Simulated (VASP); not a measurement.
# ScB2 (P6/mmm) in VASP: notebook

ScB2 is run at these levels: PBEsol; tasks: single point, relaxation of cell and atoms.

All numbers are computed with VASP 6.6.1; they aren't measurements. Logs are shortened: lines on timing, memory, paths and dates and some standing lists are left out, and cuts for length are marked.

## Step 1: The cell of the first run

Symmetry: P6/mmm, No. 191, hexagonal system. Conventional cell: a = 3.126 Å, b = 3.126 Å, c = 3.484 Å, α = 90.00°, β = 90.00°, γ = 120.00°. Sc (site symmetry 6/mmm) has 12 B at 2.51 Å and 6 Sc at 3.13 Å within 3.3 Å. B (site symmetry -6m2) has 3 B at 1.81 Å within 2.4 Å.

## Step 2: Single point, PBEsol

INCAR reads:

```
SYSTEM = ScB2
ALGO = Normal
EDIFF = 1E-6
ENCUT = 520
GGA = PS
ISIF = 2
ISMEAR = 0
LASPH = .True.
LCHARG = .False.
LREAL = .False.
LWAVE = .False.
NBANDS = 16
NELM = 100
PREC = Accurate
SIGMA = 0.1
```

KPOINTS reads:

```
k-points
0
Gamma
  15 15 12
  0 0 0
```

POSCAR reads:

```
ScB2
1.0
    3.1263610281      0.0000000000      0.0000000000
   -1.5631805140      2.7075080718      0.0000000000
    0.0000000000      0.0000000000      3.4839842693
Sc B
1 2
Direct
    0.0000000000      0.0000000000      0.0000000000
    0.3333333333      0.6666666667      0.5000000000
    0.6666666667      0.3333333333      0.5000000000
```

Potentials or basis: VASP PAW PBE potentials, release 64 (Sc_sv, B).

On the command line:

```console
> cat potpaw_PBE.64/Sc_sv/POTCAR potpaw_PBE.64/B/POTCAR > POTCAR
> mpirun -np 1 vasp_std > vasp.out
```

OUTCAR:

```text
SYSTEM = ScB2
   EDIFF = 1E-6
   ENCUT = 520
   GGA = PS
   ISIF = 2
   ISMEAR = 0
   LASPH = .True.
   LREAL = .False.
   NELM = 100
   PREC = Accurate

 ion  position               nearest neighbor table
   1  0.000  0.000  0.000-   2 2.51   3 2.51   2 2.51   3 2.51   3 2.51   3 2.51   2 2.51   2 2.51
                             3 2.51   3 2.51   2 2.51   2 2.51
   2  0.333  0.667  0.500-   3 1.81   3 1.81   3 1.81   1 2.51   1 2.51   1 2.51   1 2.51   1 2.51
                             1 2.51
   3  0.667  0.333  0.500-   2 1.81   2 1.81   2 1.81   1 2.51   1 2.51   1 2.51   1 2.51   1 2.51
                             1 2.51

  LATTYP: Found a hexagonal cell.
 ALAT       =     3.1263610281
 C/A-ratio  =     1.1143896172

  Lattice vectors:

 A1 = (   3.1263610281,   0.0000000000,   0.0000000000)
 A2 = (  -1.5631805140,   2.7075080718,   0.0000000000)
 A3 = (   0.0000000000,   0.0000000000,   3.4839842693)

Analysis of symmetry for initial positions (statically):
=====================================================================
 Subroutine PRICEL returns:
 Original cell was already a primitive cell.

 Routine SETGRP: Setting up the symmetry group for a
 hexagonal supercell.

 Subroutine GETGRP returns: Found 24 space group operations
 (whereof 24 operations were pure point group operations)
 out of a pool of 24 trial point group operations.

The static configuration has the point symmetry D_6h.

Analysis of symmetry for dynamics (positions and initial velocities):
=====================================================================
 Subroutine PRICEL returns:
 Original cell was already a primitive cell.

 Routine SETGRP: Setting up the symmetry group for a
 hexagonal supercell.

 Subroutine GETGRP returns: Found 24 space group operations
 (whereof 24 operations were pure point group operations)
 out of a pool of 24 trial point group operations.

The dynamic configuration has the point symmetry D_6h.

 Subroutine INISYM returns: Found 24 space group operations
 (whereof 24 operations are pure point group operations),
 and found     1 'primitive' translations

----------------------------------------------------------------------------------------

                                     Primitive cell

  volume of cell :      29.4907

  direct lattice vectors                    reciprocal lattice vectors
     3.126361028  0.000000000  0.000000000     0.319860691  0.184671656  0.000000000
    -1.563180514  2.707508072  0.000000000     0.000000000  0.369343313  0.000000000
     0.000000000  0.000000000  3.483984269     0.000000000  0.000000000  0.287027702
[... 90 lines left out ...]
   IBRION =     -1    ionic relax: 0-MD 1-quasi-New 2-CG
   NFREE  =      0    steps in history (QN), initial steepest desc. (CG)
   ISIF   =      2    stress and relaxation
   ISYM   =      2    0-nonsym 1-usesym 2-fastsym
   POTIM  = 0.5000    time-step for ionic-motion
   TEBEG  =    0.0;   TEEND  =   0.0 temperature during run
   PSTRESS=    0.0 pullay stress
   NELECT =      17.0000    total number of electrons
   NUPDOWN=      -1.0000    fix difference up-down
   EMIN   =  10.00;   EMAX   =-10.00  energy-range for DOS
   EFERMI =   0.00;   METHOD = LEGACY
   ISMEAR =     0;   SIGMA  =   0.10  broadening in eV -4-tet -1-fermi 0-gaus
   EFERMI_NEDOS =   21; number of points for ismear=-14 and -15
   IALGO  =     38    algorithm
   IMIX   =      4    mixing-type and parameters
     AMIX     =   0.40;   BMIX     =  1.00
     AMIX_MAG =   1.60;   BMIX_MAG =  1.00
  volume/ion in A,a.u.               =       9.83        66.34
  Fermi-wavevector in a.u.,A,eV,Ry     =   1.362478  2.574710 25.257119  1.856346
  Thomas-Fermi vector in A             =   2.488964
   LORBIT       =      0    0 simple, 1 ext, 2 COOP (PROOUT), +10 PAW based schemes
   GGA     = PS    functional components
   LHFCALC =     F    Hartree Fock is set to
   AEXX    =    0.0000 exact exchange contribution
   IVDW    =     0    specifies the selected vdW correction
   LEPSILON=     F    determine dielectric tensor
   LRPA    =     F    only Hartree local field effects (RPA)
 non-spin polarized calculation
 Gauss-broadening in eV      SIGMA  =   0.10
  energy-cutoff  :      520.00
  volume of cell :       29.49
 maximum number of plane-waves:       816
 NGX is ok and might be reduce to    24
   NGX = 11   NGY = 11   NGZ = 13

 number of electron      17.0000003 magnetization

 Free energy of the ion-electron system (eV)
  ---------------------------------------------------
  ext. energy  EPLUGINS =         0.00000000
  ---------------------------------------------------
  free energy    TOTEN  =       -23.34515388 eV

  energy without entropy =      -23.34020406  energy(sigma->0) =      -23.34267897

 E-fermi :   6.0612     XC(G=0): -12.1177

 val. band max:        6.0470747672   @ k =   0.4667   0.0667   0.0000
 cond. band min:       6.0757174645   @ k =   0.2667   0.0667   0.3333
 fundamental gap:      0.0286426973
 Fermi energy:         6.0611889518

 k-point     1 :       0.0000    0.0000    0.0000
  band No.  band energies     occupation
      1     -41.8615      2.00000
      2     -20.6992      2.00000
      3     -20.3605      2.00000
      4     -20.3605      2.00000
      5      -5.6154      2.00000
      6       4.5564      2.00000
[... 433 lines left out ...]
      3     -20.6091      2.00000
      4     -20.5887      2.00000
      5      -1.2751      2.00000
      6      -1.0447      2.00000
[... 8 lines left out ...]
     15      15.5002      0.00000
     16      16.4093      0.00000

 [... further k-points ...]

------------------------ aborting loop because EDIFF is reached ----------------------------------------

  FORCE on cell =-STRESS in cart. coord.  units (eV):
  Direction    XX          YY          ZZ          XY          YZ          ZX
  --------------------------------------------------------------------------------------
  -------------------------------------------------------------------------------------
  Total        0.0880733      0.0880733      0.1091651      0.0000000     -0.0000000     -0.0000000
  in kB        4.7848652      4.7848652      5.9307440      0.0000000     -0.0000000     -0.0000000
  external PRESSURE =       5.1668248 kB  Pullay stress =       0.0000000 kB

 VOLUME and BASIS-vectors are now :
 -----------------------------------------------------------------------------
  energy-cutoff  :      520.00
  volume of cell :       29.49
      direct lattice vectors                 reciprocal lattice vectors
     3.126361028  0.000000000  0.000000000     0.319860691  0.184671656  0.000000000
    -1.563180514  2.707508072  0.000000000     0.000000000  0.369343313  0.000000000
     0.000000000  0.000000000  3.483984269     0.000000000  0.000000000  0.287027702

 POSITION                                       TOTAL-FORCE (eV/Angst)
 -----------------------------------------------------------------------------------
      0.00000      0.00000      0.00000         0.000000      0.000000      0.000000
     -0.00000      1.80501      1.74199        -0.000000     -0.000000      0.000000
      1.56318      0.90250      1.74199         0.000000      0.000000     -0.000000
 -----------------------------------------------------------------------------------
    total drift:                               -0.000000      0.000000      0.000000

  FREE ENERGIE OF THE ION-ELECTRON SYSTEM (eV)
  ---------------------------------------------------
  free  energy   TOTEN  =       -23.3451538760 eV

  energy  without entropy=      -23.3402040595  energy(sigma->0) =      -23.34267897
```

stdout:

```text
POSCAR found type information on POSCAR ScB
 POSCAR found :  2 types and       3 ions
 scaLAPACK will be used
 -----------------------------------------------------------------------------
|                                                                             |
|                                                                             |
|     You enforced a specific xc type in the INCAR file but a different       |
|     I HOPE YOU KNOW WHAT YOU ARE DOING!                                     |
|                                                                             |
 -----------------------------------------------------------------------------

 LDA part: xc-table for (Slater+PW92), standard interpolation
 POSCAR, INCAR and KPOINTS ok, starting setup
 FFT: planning ... GRIDC
 FFT: planning ... GRID_SOFT
 FFT: planning ... GRID
 WAVECAR not read
 entering main loop
```

It took 26 s on 1 thread of Intel Xeon 6975P-C (Granite Rapids), shared host; peak memory 0.21 GiB.

Results:

```yaml
Free_energy: -23.3452 eV
Pressure: 0.5 GPa
Band_gap_on_the_k_mesh: zero (an odd number of electrons rules out a gap without spin polarisation)
```

Caveat: the PAW data sets were made with another functional, which shifts forces and pressure a little.

## Step 3: Relaxation of cell and atoms, PBEsol

This run uses another cell than the first one, of 10.05 Å³/atom.

INCAR reads:

```
  PREC = Accurate
  ENCUT = 600
  EDIFF = 1E-6
  ISMEAR = 0
  SIGMA = 0.1
  LREAL = F
  LASPH = T
  NELM = 100
  ALGO = Normal
  ISIF = 3
  LWAVE = F
  LCHARG = F
  GGA = PS
  IBRION = 2
  NSW = 70
  EDIFFG = -0.005
```

KPOINTS reads:

```
regular mesh
0
Gamma
  15 15 12
```

POSCAR reads:

```
ScB2
1.0
    3.1431857115      0.0000000000      0.0000000000
   -1.5715928557      2.7220786750      0.0000000000
    0.0000000000      0.0000000000      3.5221639689
Sc B
1 2
Direct
    0.0000000000      0.0000000000      0.0000000000
    0.3333333333      0.6666666667      0.5000000000
    0.6666666667      0.3333333333      0.5000000000
```

Potentials or basis: VASP PAW PBE potentials, release 64 (Sc_sv, B).

On the command line:

```console
> cat potpaw_PBE.64/Sc_sv/POTCAR potpaw_PBE.64/B/POTCAR > POTCAR
> mpirun -np 1 vasp_std > vasp.out
```

Wall time 91 s (1 thread of Intel Xeon 6975P-C (Granite Rapids), shared host); peak memory 0.24 GiB.

Results (log left out):

```yaml
Free_energy: -23.3477 eV
Relaxed_volume: 9.86 Å³/atom
Relaxed_cell: a = 3.128 Å, b = 3.128 Å, c = 3.489 Å, α = 90.00°, β = 90.00°, γ = 120.00°
Space_group_after_relaxing_to_0.1_Å: P6/mmm (No. 191)
Energy_gained_by_relaxing: 2.2 meV/atom
Ionic_steps: 4
Pressure_after_relaxing: 0.0 GPa
Band_gap_on_the_k_mesh: zero (an odd number of electrons rules out a gap without spin polarisation)
```

Step by step:
```tsv
step	energy change (eV)	largest force (eV/Å)	pressure (GPa)	volume (Å³)
1	0.0000	0.0000	-3.55	30.14
2	-0.0030	0.0000	2.83	29.18
3	-0.0064	0.0000	0.06	29.57
4	-0.0066	0.0000	0.02	29.57
```

Final structure:
```cif
data_structure
_symmetry_space_group_name_H-M 'P 1'
_symmetry_Int_Tables_number 1
_cell_length_a 3.1284
_cell_length_b 3.1284
_cell_length_c 3.4891
_cell_angle_alpha 90.000
_cell_angle_beta 90.000
_cell_angle_gamma 120.000
_cell_volume 29.57
loop_
_atom_site_label
_atom_site_type_symbol
_atom_site_fract_x
_atom_site_fract_y
_atom_site_fract_z
_atom_site_occupancy
Sc1 Sc 0.00000 0.00000 0.00000 1
B1 B 0.33333 0.66667 0.50000 1
B2 B 0.66667 0.33333 0.50000 1
```

Levels at points of the mesh, in eV from the Fermi level:
| k point | band 6 | band 7 | band 8 | band 9 | band 10 | band 11 | band 12 |
| --- | --- | --- | --- | --- | --- | --- | --- |
| (0.00, 0.00, 0.00) | -1.51 | -0.91 | -0.91 | -0.46 | 4.19 | 4.19 | 5.00 |
| (0.00, 0.00, 0.50) | -5.88 | 0.50 | 0.50 | 2.01 | 2.01 | 2.47 | 2.47 |

Caveat: the PAW data sets were made with another functional, which shifts forces and pressure a little.
